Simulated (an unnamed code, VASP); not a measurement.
# H3CO3 in two plane-wave programs, part 2 of 2

Wanted: the spread between two codes on one cell, functional and k mesh. The cell is taken from a series of runs on this material, whose earlier steps may have relaxed, scaled, displaced or heated it; both programs get it as it stands.

VASP 6.6.1 and the unnamed code.

So far: Starting point; the unnamed code: single point, PBEsol.

## 3. VASP: single point, PBEsol

Level of this step: PBEsol; plane waves and PAW (O, C, H) (VASP).

The same cell, functional and mesh now go to VASP, with its own data sets.

Lines of VASP's logs that name or quote its potential files are left out.

INCAR

```
SYSTEM = H3CO3
PREC = Accurate
ENCUT = 520
EDIFF = 1E-06
NELM = 120
ISMEAR = 0
SIGMA = 0.01
LREAL = .FALSE.
ALGO = Normal
GGA = PS
NBANDS = 72
LORBIT = 11
LWAVE = .FALSE.
LCHARG = .FALSE.
ISIF = 2
LASPH = .TRUE.
GGA_COMPAT = .FALSE.
EFERMI = MIDGAP
KPAR = 4
```

POSCAR

```
H3CO3
1.0
    6.0514000000      0.0000000000      0.0000000000
    0.0000000000      3.5482000000      0.0000000000
   -2.6925611454      0.0000000000     11.5161720006
O C H
12 4 12
Direct
    0.9227505291      0.4330323056      0.3498501576
    0.0772494709      0.9330323056      0.1501498424
    0.0772494709      0.5669676944      0.6501498424
    0.9227505291      0.0669676944      0.8498501576
    0.7370391434      0.7386157506      0.4681555428
    0.2629608566      0.2386157506      0.0318444572
    0.2629608566      0.2613842494      0.5318444572
    0.7370391434      0.7613842494      0.9681555428
    0.6382038044      0.5936757053      0.1748253698
    0.3617961956      0.0936757053      0.3251746302
    0.3617961956      0.4063242947      0.8251746302
    0.6382038044      0.9063242947      0.6748253698
    0.8992902728      0.5529520265      0.4487426958
    0.1007097272      0.0529520265      0.0512573042
    0.1007097272      0.4470479735      0.5512573042
    0.8992902728      0.9470479735      0.9487426958
    0.7067050874      0.6708060007      0.1085682360
    0.2932949126      0.1708060007      0.3914317640
    0.2932949126      0.3291939993      0.8914317640
    0.7067050874      0.8291939993      0.6085682360
    0.7821036827      0.5036817301      0.2689838334
    0.2178963173      0.0036817301      0.2310161666
    0.2178963173      0.4963182699      0.7310161666
    0.7821036827      0.9963182699      0.7689838334
    0.5094776083      0.4226573281      0.1415630472
    0.4905223917      0.9226573281      0.3584369528
    0.4905223917      0.5773426719      0.8584369528
    0.5094776083      0.0773426719      0.6415630472
```

KPOINTS

```
Automatic mesh
0
Gamma
4 6 2
0 0 0
```

Potentials, in the order of the species: O, C and H (PBE family, release 64).

The run is started by

```bash
> mpirun -np 4 vasp_std
```

Numbers of over 12 decimals in the logs are rounded to 6 here.

Log:

```text
[banner, memory and clock lines left out]
running    4 mpi-ranks, on    1 nodes
 distrk:  each k-point on    1 cores,    4 groups
 distr:  one band on    1 cores,    1 groups

 POSCAR found type information on POSCAR O C H
 POSCAR found :  3 types and      28 ions
|                                                                             |
|               ----> ADVICE to this user running VASP <----                  |
|                                                                             |
|     You have a (more or less) 'large supercell' and for larger cells it     |
|     might be more efficient to use real-space projection operators.         |
|     Therefore, try LREAL= Auto in the INCAR file.                           |
|     Mind: For very accurate calculation, you might also keep the            |
|     reciprocal projection scheme (i.e. LREAL=.FALSE.).                      |
|                                                                             |

|                                                                             |
|               ----> ADVICE to this user running VASP <----                  |
|                                                                             |
|     You enforced a specific xc type in the INCAR file but a different       |
|     [... a line on the potential file left out ...]
|     I HOPE YOU KNOW WHAT YOU ARE DOING!                                     |
|                                                                             |

 LDA part: xc-table for (Slater+PW92), standard interpolation
 POSCAR, INCAR and KPOINTS ok, starting setup
 FFT: planning ... GRIDC
 FFT: planning ... GRID_SOFT
 FFT: planning ... GRID
 WAVECAR not read
 entering main loop
       N       E                     dE             d eps       ncg     rms          rms(c)
DAV:   1     0.563091860122E+03    0.56309E+03   -0.52077E+04  3456   0.128E+03
DAV:   2    -0.136690436892E+03   -0.69978E+03   -0.67877E+03  4272   0.305E+02
DAV:   3    -0.180992986092E+03   -0.44303E+02   -0.43996E+02  4312   0.790E+01
DAV:   4    -0.181526005758E+03   -0.53302E+00   -0.53204E+00  4312   0.943E+00
DAV:   5    -0.181535908205E+03   -0.99024E-02   -0.98975E-02  4320   0.121E+00    0.223E+01
DAV:   6    -0.171325075681E+03    0.10211E+02   -0.32001E+01  4056   0.228E+01    0.934E+00
DAV:   7    -0.170986495418E+03    0.33858E+00   -0.20534E+00  4264   0.567E+00    0.540E+00
DAV:   8    -0.170882535616E+03    0.10396E+00   -0.54083E-01  4216   0.333E+00    0.114E+00
DAV:   9    -0.170884006215E+03   -0.14706E-02   -0.51327E-02  4312   0.118E+00    0.423E-01
DAV:  10    -0.170886323263E+03   -0.23170E-02   -0.22407E-02  4408   0.791E-01    0.171E-01
DAV:  11    -0.170886865938E+03   -0.54267E-03   -0.32158E-03  4168   0.275E-01    0.790E-02
DAV:  12    -0.170887172919E+03   -0.30698E-03   -0.56165E-04  4288   0.112E-01    0.362E-02
DAV:  13    -0.170887349281E+03   -0.17636E-03   -0.14154E-04  4024   0.550E-02    0.136E-02
DAV:  14    -0.170887353946E+03   -0.46648E-05   -0.23876E-05  4344   0.262E-02    0.601E-03
DAV:  15    -0.170887355737E+03   -0.17913E-05   -0.57131E-06  4112   0.122E-02    0.283E-03
DAV:  16    -0.170887356156E+03   -0.41918E-06   -0.95167E-07  3064   0.480E-03
   1 F= -.17088736E+03 E0= -.17088736E+03  d E =0.000000E+00
```

OUTCAR, selected parts (step 3):

```text
ion  position               nearest neighbor table
   1  0.923  0.433  0.350-  21 1.15  13 1.28
   2  0.077  0.933  0.150-  22 1.15  14 1.28
   3  0.077  0.567  0.650-  23 1.15  15 1.28
   4  0.923  0.067  0.850-  24 1.15  16 1.28
   5  0.737  0.739  0.468-  13 1.25
   6  0.263  0.239  0.032-  14 1.25
   7  0.263  0.261  0.532-  15 1.25
   8  0.737  0.761  0.968-  16 1.25
   9  0.638  0.594  0.175-  25 1.00  17 1.00  21 1.29
  10  0.362  0.094  0.325-  26 1.00  18 1.00  22 1.29
  11  0.362  0.406  0.825-  27 1.00  19 1.00  23 1.29
  12  0.638  0.906  0.675-  28 1.00  20 1.00  24 1.29
  13  0.899  0.553  0.449-   5 1.25   1 1.28  15 1.56
  14  0.101  0.053  0.051-   6 1.25   2 1.28  16 1.56
  15  0.101  0.447  0.551-   7 1.25   3 1.28  13 1.56
  16  0.899  0.947  0.949-   8 1.25   4 1.28  14 1.56
  17  0.707  0.671  0.109-   9 1.00
  18  0.293  0.171  0.391-  10 1.00
  19  0.293  0.329  0.891-  11 1.00
  20  0.707  0.829  0.609-  12 1.00
  21  0.782  0.504  0.269-   1 1.15   9 1.29
  22  0.218  0.004  0.231-   2 1.15  10 1.29
  23  0.218  0.496  0.731-   3 1.15  11 1.29
  24  0.782  0.996  0.769-   4 1.15  12 1.29
  25  0.509  0.423  0.142-   9 1.00
  26  0.491  0.923  0.358-  10 1.00
  27  0.491  0.577  0.858-  11 1.00
  28  0.509  0.077  0.642-  12 1.00

  LATTYP: Found a simple monoclinic cell.
 ALAT       =     6.0514000000
 B/A-ratio  =     0.5863436560
 C/A-ratio  =     1.9543830683
 COS(beta)  =    -0.2276669671

 Subroutine GETGRP returns: Found  4 space group operations
 (whereof  2 operations were pure point group operations)

The static configuration has the point symmetry S_2 .
 The point group associated with its full space group is C_2h.

 Found     24 irreducible k-points:

   k-points           NKPTS =     24   k-points in BZ     NKDIM =     24   number of bands    NBANDS=     72

   dimension x,y,z NGX =    48 NGY =   28 NGZ =   90
   dimension x,y,z NGXF=    96 NGYF=   56 NGZF=  180

   ENCUT  =  520.0 eV  38.22 Ry    6.18 a.u.  11.25  6.60 21.99*2*pi/ulx,y,z

   NELECT =     100.0000    total number of electrons

 k-points in reciprocal lattice and weights: Automatic mesh
   0.00000000  0.00000000  0.00000000       0.021
   0.25000000  0.00000000 -0.00000000       0.042
   0.50000000  0.00000000 -0.00000000       0.021
   0.00000000  0.16666667  0.00000000       0.042
   0.25000000  0.16666667 -0.00000000       0.083
   0.50000000  0.16666667 -0.00000000       0.042
   0.00000000  0.33333333  0.00000000       0.042
   0.25000000  0.33333333 -0.00000000       0.083
   0.50000000  0.33333333 -0.00000000       0.042
[...]
0.25000000  0.50000000  0.50000000       0.042
   0.50000000  0.50000000  0.50000000       0.021

 average (electrostatic) potential at core
       1 -75.9888       2 -75.9888       3 -75.9888       4 -75.9888       5 -75.5263
       6 -75.5263       7 -75.5263       8 -75.5263       9 -75.7558      10 -75.7558
      11 -75.7558      12 -75.7558      13 -57.1645      14 -57.1645      15 -57.1645
      16 -57.1645      17 -38.1758      18 -38.1758      19 -38.1758      20 -38.1758
      21 -37.0977      22 -37.0977      23 -37.0977      24 -37.0977      25 -38.4498
      26 -38.4498      27 -38.4498      28 -38.4498

 E-fermi :   0.3270

 k-point     1 :       0.0000    0.0000    0.0000
  band No.  band energies     occupation
    ...
     46      -2.3984      2.00000
     47      -2.3817      2.00000
     48      -2.0198      2.00000
     49      -1.6038      2.00000
     50      -1.4529      2.00000
     51       2.1438      0.00000
     52       2.1811      0.00000
     53       4.6459      0.00000
     54       5.5271      0.00000
     55       5.5858      0.00000
    ...

 k-point     2 :       0.2500    0.0000   -0.0000
  band No.  band energies     occupation
    ...
     46      -2.4354      2.00000
     47      -2.3224      2.00000
     48      -2.0649      2.00000
     49      -1.5556      2.00000
     50      -1.5207      2.00000
     51       2.1161      0.00000
     52       2.1698      0.00000
     53       4.9102      0.00000
     54       5.5163      0.00000
     55       5.5847      0.00000
    ...

 k-point     3 :       0.5000    0.0000   -0.0000
  band No.  band energies     occupation
    ...
     46      -2.4842      2.00000
     47      -2.3135      2.00000
     48      -2.3076      2.00000
     49      -1.5528      2.00000
     50      -1.4349      2.00000
     51       2.0890      0.00000
     52       2.1578      0.00000
     53       5.4794      0.00000
     54       5.4972      0.00000
     55       5.5715      0.00000
    ...

  Total       -1.9491295     -0.1469040     -5.4032382      0.0000000      0.0000000     -2.2450075
  in kB      -12.6292974     -0.9518580    -35.0100397      0.0000000      0.0000000    -14.5464256
  external PRESSURE =     -16.1970650 kB  Pullay stress =       0.0000000 kB

  energy-cutoff  :      520.00
  volume of cell :      247.27
      direct lattice vectors                 reciprocal lattice vectors
     6.051400000  0.000000000  0.000000000     0.165251016  0.000000000  0.038636837
     0.000000000  3.548200000  0.000000000     0.000000000  0.281833042  0.000000000
    -2.692561145  0.000000000 11.516172001     0.000000000  0.000000000  0.086834410

 POSITION                                       TOTAL-FORCE (eV/Angst)
 -----------------------------------------------------------------------------------
      4.64194      1.53649      4.02893         0.039220     -0.034086     -0.052464
      0.06318      3.31059      1.72915        -0.039220     -0.034086      0.052464
     -1.28310      2.01171      7.48724        -0.039220      0.034086      0.052464
      3.29566      0.23761      9.78702         0.039220      0.034086     -0.052464
      3.19958      2.62076      5.39136        -0.113124      0.067653      0.023393
      1.50554      0.84666      0.36673         0.113124      0.067653     -0.023393
      0.15926      0.92744      6.12481         0.113124     -0.067653     -0.023393
      1.85330      2.70154     11.14945        -0.113124     -0.067653      0.023393
      3.39130      2.10648      2.01332        -0.002316     -0.004419      0.010292
      1.31382      0.33238      3.74477         0.002316     -0.004419     -0.010292
     -0.03246      1.44172      9.50285         0.002316      0.004419     -0.010292
      2.04502      3.21582      7.77141        -0.002316      0.004419      0.010292
      4.23370      1.96198      5.16780         0.083407     -0.045279      0.044127
      0.47142      0.18788      0.59029        -0.083407     -0.045279     -0.044127
     -0.87486      1.58622      6.34837        -0.083407      0.045279     -0.044127
      2.88742      3.36032     10.92588         0.083407      0.045279      0.044127
      3.98423      2.38015      1.25029         0.000130      0.003762     -0.009555
      0.72089      0.60605      4.50780        -0.000130      0.003762      0.009555
     -0.62539      1.16805     10.26588        -0.000130     -0.003762      0.009555
      2.63795      2.94215      7.00838         0.000130     -0.003762     -0.009555
      4.00857      1.78716      3.09766        -0.014629      0.016700     -0.029034
      0.69655      0.01306      2.66042         0.014629      0.016700      0.029034
     -0.64973      1.76104      8.41851         0.014629     -0.016700      0.029034
      2.66229      3.53514      8.85575        -0.014629     -0.016700     -0.029034
      2.70189      1.49967      1.63026        -0.015291     -0.019016     -0.013786
      2.00323      3.27377      4.12782         0.015291     -0.019016      0.013786
      0.65695      2.04853      9.88591         0.015291      0.019016      0.013786
      1.35561      0.27443      7.38835        -0.015291      0.019016     -0.013786
 -----------------------------------------------------------------------------------
    total drift:                               -0.000000     -0.000000      0.000000

  FREE ENERGIE OF THE ION-ELECTRON SYSTEM (eV)
  ---------------------------------------------------
  free  energy   TOTEN  =      -170.8873561563 eV

  energy  without entropy=     -170.8873561563  energy(sigma->0) =     -170.88735616

 total charge
# of ion       s       p       d       tot
------------------------------------------
    1        1.568   3.602   0.000   5.169
    2        1.568   3.602   0.000   5.169
    3        1.568   3.602   0.000   5.169
    4        1.568   3.602   0.000   5.169
    5        1.574   3.560   0.000   5.134
    6        1.574   3.560   0.000   5.134
    7        1.574   3.560   0.000   5.134
    8        1.574   3.560   0.000   5.134
    9        1.545   3.669   0.000   5.214
   10        1.545   3.669   0.000   5.214
   11        1.545   3.669   0.000   5.214
   12        1.545   3.669   0.000   5.214
   13        0.865   1.705   0.000   2.570
   14        0.865   1.705   0.000   2.570
   15        0.865   1.705   0.000   2.570
   16        0.865   1.705   0.000   2.570
   17        0.555   0.116   0.000   0.671
   18        0.555   0.116   0.000   0.671
   19        0.555   0.116   0.000   0.671
   20        0.555   0.116   0.000   0.671
   21        0.455   0.097   0.000   0.552
   22        0.455   0.097   0.000   0.552
   23        0.455   0.097   0.000   0.552
   24        0.455   0.097   0.000   0.552
   25        0.568   0.116   0.000   0.685
   26        0.568   0.116   0.000   0.685
   27        0.568   0.116   0.000   0.685
   28        0.568   0.116   0.000   0.685
--------------------------------------------------
tot         28.520  51.460   0.000  79.981

[... 3 further parts left out ...]
```

The run ends at a pressure of -1.62 GPa, with forces up to 0.13 eV/Å.

## 4. Comparison

Known differences besides the potentials themselves: fixed occupations in the unnamed code, narrow Gaussian smearing in VASP; the cutoff is 420 eV in the unnamed code and 520 eV in VASP. Total energies have different zeros and are not compared.

The two programs side by side:

| quantity | unnamed code | VASP | difference |
| --- | --- | --- | --- |
| gap on the k mesh (eV) | 3.529 | 3.524 | +0.005 |

A gap on the mesh is an upper bound, since the band edges may lie between its points.

## 5. Summary of results

```
difference in gap on the k mesh (single point, PBEsol) : 0.0053 eV
```

In words: The difference in gap on the k mesh is 0.0053 eV (single point, PBEsol), within the 0.08 eV picked in this series as the mark of a large difference. Such differences can come from data sets, numerical settings and the points named under the comparisons, not from the functional's error against experiment.

[Lines on the potential files, build, host, timing and source positions are cut from VASP's logs without a mark.]

[Logs are printed without paths, hosts, clocks, repeated set-up lines and the standing remarks that a program may print on its own settings, such as how far it seeks lower states.]

[Hosts, paths, dates, database ids (printed as entryN), source tags and the programs' standing remarks are cut or masked in the printed files.]

[VASP runs that did not converge can be left out without a line of their own.]
